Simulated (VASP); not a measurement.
# HfV2 (Fd-3m) in VASP: relaxation of cell and atoms with PBEsol

Aim: the relaxation of cell and atoms of HfV2 with PBEsol.

Program: VASP 6.6.1. These are calculated values, not measurements. Logs are shortened: lines on timing, memory, paths and dates and some standing lists are left out, and cuts for length are marked.

### Step 1. The cell of the first run

Symmetry: Fd-3m, No. 227, cubic system. The conventional cell has a = 7.221 Å, b = 7.221 Å, c = 7.221 Å, α = 90.00°, β = 90.00°, γ = 90.00°. Hf (site symmetry -43m) has 12 V at 2.99 Å and 4 Hf at 3.13 Å within 3.9 Å. Within 3.4 Å of V (site symmetry -3m) lie 6 V at 2.55 Å and 6 Hf at 2.99 Å.

### Step 2. Relaxation of cell and atoms, PBEsol

The input, INCAR:

```
PREC = Accurate
ENCUT = 600
EDIFF = 1E-7
ISMEAR = 0
SIGMA = 0.1
LREAL = False
LASPH = True
NELM = 80
ALGO = Fast
ISIF = 3
LWAVE = False
LCHARG = False
GGA = PS
IBRION = 2
NSW = 100
EDIFFG = -0.005
```

The input, KPOINTS:

```
Automatic mesh
0
Gamma
  8 8 8
```

The input, POSCAR:

```
HfV2
1.0
    0.0000000000      3.6103338621      3.6103338621
    3.6103338621      0.0000000000      3.6103338621
    3.6103338621      3.6103338621      0.0000000000
Hf V
2 4
Direct
    0.0000000000      0.0000000000      0.0000000000
    0.2500000000      0.2500000000      0.2500000000
    0.6250000000      0.6250000000      0.6250000000
    0.1250000000      0.6250000000      0.6250000000
    0.6250000000      0.6250000000      0.1250000000
    0.6250000000      0.1250000000      0.6250000000
```

Potentials or basis: VASP PAW PBE potentials, release 64 (Hf_pv, V_sv).

Launch:

```sh
cat potpaw_PBE.64/Hf_pv/POTCAR potpaw_PBE.64/V_sv/POTCAR > POTCAR
mpirun -np 1 vasp_std > vasp.out
```

OUTCAR:

```text
PREC = Accurate
   ENCUT = 600
   EDIFF = 1E-7
   ISMEAR = 0
   LREAL = False
   LASPH = True
   NELM = 80
   ISIF = 3
   GGA = PS
   IBRION = 2
   NSW = 100
   EDIFFG = -0.005

 ion  position               nearest neighbor table
   1  0.000  0.000  0.000-   5 2.99   6 2.99   4 2.99   5 2.99   3 2.99   4 2.99   6 2.99   3 2.99
                             3 2.99   4 2.99   5 2.99   6 2.99   2 3.13   2 3.13   2 3.13   2 3.13
   2  0.250  0.250  0.250-   3 2.99   4 2.99   6 2.99   4 2.99   5 2.99   5 2.99   6 2.99   4 2.99
                             5 2.99   3 2.99   6 2.99   3 2.99   1 3.13   1 3.13   1 3.13   1 3.13
   3  0.625  0.625  0.625-   4 2.55   5 2.55   6 2.55   5 2.55   6 2.55   4 2.55   1 2.99   2 2.99
                             1 2.99   2 2.99   1 2.99   2 2.99
   4  0.125  0.625  0.625-   3 2.55   5 2.55   6 2.55   3 2.55   5 2.55   6 2.55   2 2.99   1 2.99
                             2 2.99   1 2.99   1 2.99   2 2.99
   5  0.625  0.625  0.125-   3 2.55   3 2.55   4 2.55   6 2.55   6 2.55   4 2.55   1 2.99   2 2.99
                             1 2.99   2 2.99   1 2.99   2 2.99
   6  0.625  0.125  0.625-   3 2.55   5 2.55   3 2.55   4 2.55   5 2.55   4 2.55   1 2.99   2 2.99
                             1 2.99   2 2.99   1 2.99   2 2.99

  LATTYP: Found a face centered cubic cell.
 ALAT       =     7.2206677242

  Lattice vectors:

 A1 = (   0.0000000000,   3.6103338621,   3.6103338621)
 A2 = (   3.6103338621,   0.0000000000,   3.6103338621)
 A3 = (   3.6103338621,   3.6103338621,   0.0000000000)

Analysis of symmetry for initial positions (statically):
=====================================================================
 Subroutine PRICEL returns:
 Original cell was already a primitive cell.

 Routine SETGRP: Setting up the symmetry group for a
 face centered cubic supercell.

 Subroutine GETGRP returns: Found 48 space group operations
 (whereof 24 operations were pure point group operations)
 out of a pool of 48 trial point group operations.

The static configuration has the point symmetry T_d .
 The point group associated with its full space group is O_h .

Analysis of symmetry for dynamics (positions and initial velocities):
=====================================================================
 Subroutine PRICEL returns:
 Original cell was already a primitive cell.

 Routine SETGRP: Setting up the symmetry group for a
 face centered cubic supercell.

 Subroutine GETGRP returns: Found 48 space group operations
 (whereof 24 operations were pure point group operations)
 out of a pool of 48 trial point group operations.

The dynamic configuration has the point symmetry T_d .
 The point group associated with its full space group is O_h .

 Subroutine INISYM returns: Found 48 space group operations
 (whereof 24 operations are pure point group operations),
 and found     1 'primitive' translations

----------------------------------------------------------------------------------------

                                     Primitive cell

  volume of cell :      94.1179

  direct lattice vectors                    reciprocal lattice vectors
     0.000000000  3.610333862  3.610333862    -0.138491347  0.138491347  0.138491347
     3.610333862  0.000000000  3.610333862     0.138491347 -0.138491347  0.138491347
     3.610333862  3.610333862  0.000000000     0.138491347  0.138491347 -0.138491347

  length of vectors
     5.105783112  5.105783112  5.105783112     0.239874050  0.239874050  0.239874050

  position of ions in fractional coordinates (direct lattice)
     0.000000000  0.000000000  0.000000000
     0.250000000  0.250000000  0.250000000
     0.625000000  0.625000000  0.625000000
     0.125000000  0.625000000  0.625000000
     0.625000000  0.625000000  0.125000000
     0.625000000  0.125000000  0.625000000

  ion indices of the primitive-cell ions
   primitive index   ion index
                 1           1
                 2           2
                 3           3
                 4           4
                 5           5
                 6           6

----------------------------------------------------------------------------------------

 KPOINTS: Automatic mesh

Automatic generation of k-mesh.
 Grid dimensions read from file:
 generate k-points for:    8    8    8

 Generating k-lattice:

  Cartesian coordinates                     Fractional coordinates (reciprocal lattice)
    -0.017311418  0.017311418  0.017311418     0.125000000  0.000000000  0.000000000
     0.017311418 -0.017311418  0.017311418     0.000000000  0.125000000  0.000000000
     0.017311418  0.017311418 -0.017311418     0.000000000  0.000000000  0.125000000

  Length of vectors
     0.029984256  0.029984256  0.029984256

  Shift w.r.t. Gamma in fractional coordinates (k-lattice)
     0.000000000  0.000000000  0.000000000

 Subroutine IBZKPT returns following result:
 ===========================================

 Found     29 irreducible k-points:

 Following reciprocal coordinates:
            Coordinates               Weight
  0.000000  0.000000  0.000000      1.000000
  0.125000  0.000000  0.000000      8.000000
  0.250000  0.000000  0.000000      8.000000
  0.375000  0.000000  0.000000      8.000000
  0.500000  0.000000  0.000000      4.000000
  0.125000  0.125000  0.000000      6.000000
[... 16 lines left out ...]
  0.500000  0.250000  0.125000     48.000000
 -0.375000  0.250000  0.125000     24.000000
 [... further k-points ...]
   k-points           NKPTS =     29   k-points in BZ     NKDIM =     29   number of bands    NBANDS=     43
   number of dos      NEDOS =    301   number of ions     NIONS =      6
   total plane-waves  NPLWV =  74088
   dimension x,y,z NGX =    42 NGY =   42 NGZ =   42
   dimension x,y,z NGXF=    84 NGYF=   84 NGZF=   84
   ions per type =               2   4
   NGX,Y,Z   is equivalent  to a cutoff of  13.68, 13.68, 13.68 a.u.
   NGXF,Y,Z  is equivalent  to a cutoff of  27.35, 27.35, 27.35 a.u.
 SYSTEM =  unknown system
   PREC   = accura    normal or accurate (medium, high low for compatibility)
   ISTART =      0    job   : 0-new  1-cont  2-samecut
   ICHARG =      2    charge: 1-file 2-atom 10-const
   ISPIN  =      1    spin polarized calculation?
   LNONCOLLINEAR =      F non collinear calculations
   LSORBIT =      F    spin-orbit coupling
   LASPH  =      T    aspherical Exc in radial PAW
   ENCUT  =  600.0 eV  44.10 Ry    6.64 a.u.  10.20 10.20 10.20*2*pi/ulx,y,z
   NELM   =     80;   NELMIN=  2; NELMDL= -5     # of ELM steps
   EDIFF  = 0.1E-06   stopping-criterion for ELM
   LREAL  =      F    real-space projection
   EDIFFG = -.5E-02   stopping-criterion for IOM
   NSW    =    100    number of steps for IOM
   IBRION =      2    ionic relax: 0-MD 1-quasi-New 2-CG
   NFREE  =      1    steps in history (QN), initial steepest desc. (CG)
   ISIF   =      3    stress and relaxation
   ISYM   =      2    0-nonsym 1-usesym 2-fastsym
   POTIM  = 0.5000    time-step for ionic-motion
   TEBEG  =    0.0;   TEEND  =   0.0 temperature during run
   PSTRESS=    0.0 pullay stress
   NELECT =      72.0000    total number of electrons
   NUPDOWN=      -1.0000    fix difference up-down
   EMIN   =  10.00;   EMAX   =-10.00  energy-range for DOS
   EFERMI =   0.00;   METHOD = LEGACY
   ISMEAR =     0;   SIGMA  =   0.10  broadening in eV -4-tet -1-fermi 0-gaus
   EFERMI_NEDOS =   21; number of points for ismear=-14 and -15
   IALGO  =     68    algorithm
   IMIX   =      4    mixing-type and parameters
     AMIX     =   0.40;   BMIX     =  1.00
     AMIX_MAG =   1.60;   BMIX_MAG =  1.00
  volume/ion in A,a.u.               =      15.69       105.86
  Fermi-wavevector in a.u.,A,eV,Ry     =   1.497252  2.829396 30.501054  2.241764
  Thomas-Fermi vector in A             =   2.609164
   LORBIT       =      0    0 simple, 1 ext, 2 COOP (PROOUT), +10 PAW based schemes
   GGA     = PS    functional components
   LHFCALC =     F    Hartree Fock is set to
   AEXX    =    0.0000 exact exchange contribution
   IVDW    =     0    specifies the selected vdW correction
   LEPSILON=     F    determine dielectric tensor
   LRPA    =     F    only Hartree local field effects (RPA)
 conjugate gradient relaxation of ions
 non-spin polarized calculation
 RMM-DIIS sequential band-by-band and
 Gauss-broadening in eV      SIGMA  =   0.10
  energy-cutoff  :      600.00
  volume of cell :       94.12
 maximum number of plane-waves:      3156
 NGX is ok and might be reduce to    42
   NGX = 21   NGY = 21   NGZ = 21

--------------------------------------- Ionic step        1  -------------------------------------------

 number of electron      71.9999996 magnetization

 Free energy of the ion-electron system (eV)
  ---------------------------------------------------
  ext. energy  EPLUGINS =         0.00000000
  ---------------------------------------------------
  free energy    TOTEN  =       -59.39568207 eV

  energy without entropy =      -59.32999065  energy(sigma->0) =      -59.36283636

------------------------ aborting loop because EDIFF is reached ----------------------------------------

  FORCE on cell =-STRESS in cart. coord.  units (eV):
  Direction    XX          YY          ZZ          XY          YZ          ZX
  --------------------------------------------------------------------------------------
  -------------------------------------------------------------------------------------
  Total       -0.2001340     -0.2001340     -0.2001340     -0.0000000      0.0000000     -0.0000000
  in kB       -3.4069001     -3.4069001     -3.4069001     -0.0000000      0.0000000     -0.0000000
  external PRESSURE =      -3.4069001 kB  Pullay stress =       0.0000000 kB
[... 65 lines left out ...]
  energy  without entropy=      -59.3309074766  energy(sigma->0) =      -59.36323223

--------------------------------------- Ionic step        3  -------------------------------------------

 number of electron      71.9999995 magnetization

 Free energy of the ion-electron system (eV)
  ---------------------------------------------------
  ext. energy  EPLUGINS =         0.00000000
  ---------------------------------------------------
  free energy    TOTEN  =       -59.39589133 eV

  energy without entropy =      -59.33066411  energy(sigma->0) =      -59.36327772

 E-fermi :   7.4763     XC(G=0): -12.5587

 val. band max:        7.4550696452   @ k =   0.3750   0.1250   0.0000
 cond. band min:       7.4804747969   @ k =   0.5000   0.2500   0.0000
 fundamental gap:      0.0254051517
 Fermi energy:         7.4763398010

 k-point     1 :       0.0000    0.0000    0.0000
  band No.  band energies     occupation
      1     -55.6998      2.00000
      2     -55.4897      2.00000
      3     -55.4897      2.00000
      4     -55.4897      2.00000
      5     -30.3027      2.00000
      6     -29.8398      2.00000
[... 1093 lines left out ...]
     42       9.3155      0.00000
     43       9.9264      0.00000

 [... further k-points ...]

------------------------ aborting loop because EDIFF is reached ----------------------------------------

  FORCE on cell =-STRESS in cart. coord.  units (eV):
  Direction    XX          YY          ZZ          XY          YZ          ZX
  --------------------------------------------------------------------------------------
  -------------------------------------------------------------------------------------
  Total        0.0101361      0.0101361      0.0101361      0.0000000      0.0000000     -0.0000000
  in kB        0.1729182      0.1729182      0.1729182      0.0000000      0.0000000     -0.0000000
  external PRESSURE =       0.1729182 kB  Pullay stress =       0.0000000 kB
[... 21 lines left out ...]
  FREE ENERGIE OF THE ION-ELECTRON SYSTEM (eV)
  ---------------------------------------------------
  free  energy   TOTEN  =       -59.3958913317 eV

  energy  without entropy=      -59.3306641065  energy(sigma->0) =      -59.36327772

 reached required accuracy - stopping structural energy minimisation
```

It took 9.5 min on 1 thread of Intel Xeon Platinum 8259CL at 2.50GHz (Skylake/Cascade Lake), shared host; peak memory 0.33 GiB.

What came out:

| Quantity | Value |
| --- | --- |
| Free energy | -59.3959 eV |
| Relaxed volume | 15.65 Å³/atom |
| Relaxed cell | a = 5.102 Å, b = 5.102 Å, c = 5.102 Å, α = 60.00°, β = 60.00°, γ = 60.00° |
| Space group after relaxing (to 0.1 Å) | Fd-3m (No. 227) |
| Energy gained by relaxing | 0.0 meV/atom |
| Ionic steps | 3 |
| Pressure after relaxing | 0.0 GPa |
| Band gap on the k mesh | zero (bands 36 and 37 overlap by 0.76 eV) |

Step by step:
| step | energy change (eV) | largest force (eV/Å) | pressure (GPa) | volume (Å³) |
| --- | --- | --- | --- | --- |
| 1 | 0.0000 | 0.0000 | -0.34 | 94.12 |
| 2 | 0.0001 | 0.0000 | 0.43 | 93.66 |
| 3 | -0.0002 | 0.0000 | 0.02 | 93.92 |

Final structure:
```cif
data_structure
_symmetry_space_group_name_H-M 'P 1'
_symmetry_Int_Tables_number 1
_cell_length_a 5.1021
_cell_length_b 5.1021
_cell_length_c 5.1021
_cell_angle_alpha 60.000
_cell_angle_beta 60.000
_cell_angle_gamma 60.000
_cell_volume 93.92
loop_
_atom_site_label
_atom_site_type_symbol
_atom_site_fract_x
_atom_site_fract_y
_atom_site_fract_z
_atom_site_occupancy
Hf1 Hf 0.00000 0.00000 0.00000 1
Hf2 Hf 0.25000 0.25000 0.25000 1
V1 V 0.62500 0.62500 0.62500 1
V2 V 0.12500 0.62500 0.62500 1
V3 V 0.62500 0.62500 0.12500 1
V4 V 0.62500 0.12500 0.62500 1
```

Levels at points of the mesh, in eV from the Fermi level:
| k point | band 34 | band 35 | band 36 | band 37 | band 38 | band 39 |
| --- | --- | --- | --- | --- | --- | --- |
| (0.00, 0.00, 0.00) | -0.35 | 0.51 | 0.51 | 0.51 | 1.71 | 1.71 |
| (0.50, 0.00, 0.00) | -0.30 | -0.30 | 0.05 | 0.06 | 0.06 | 2.11 |
| (0.50, 0.50, 0.00) | -0.39 | -0.39 | -0.39 | -0.06 | -0.06 | 0.63 |

Caveat: the PAW data sets were made with another functional, which shifts forces and pressure a little; spin-orbit coupling is left out, which moves the levels of the heavy elements.

The gap in the log of VASP goes by the Fermi energy; the results here count the filled bands.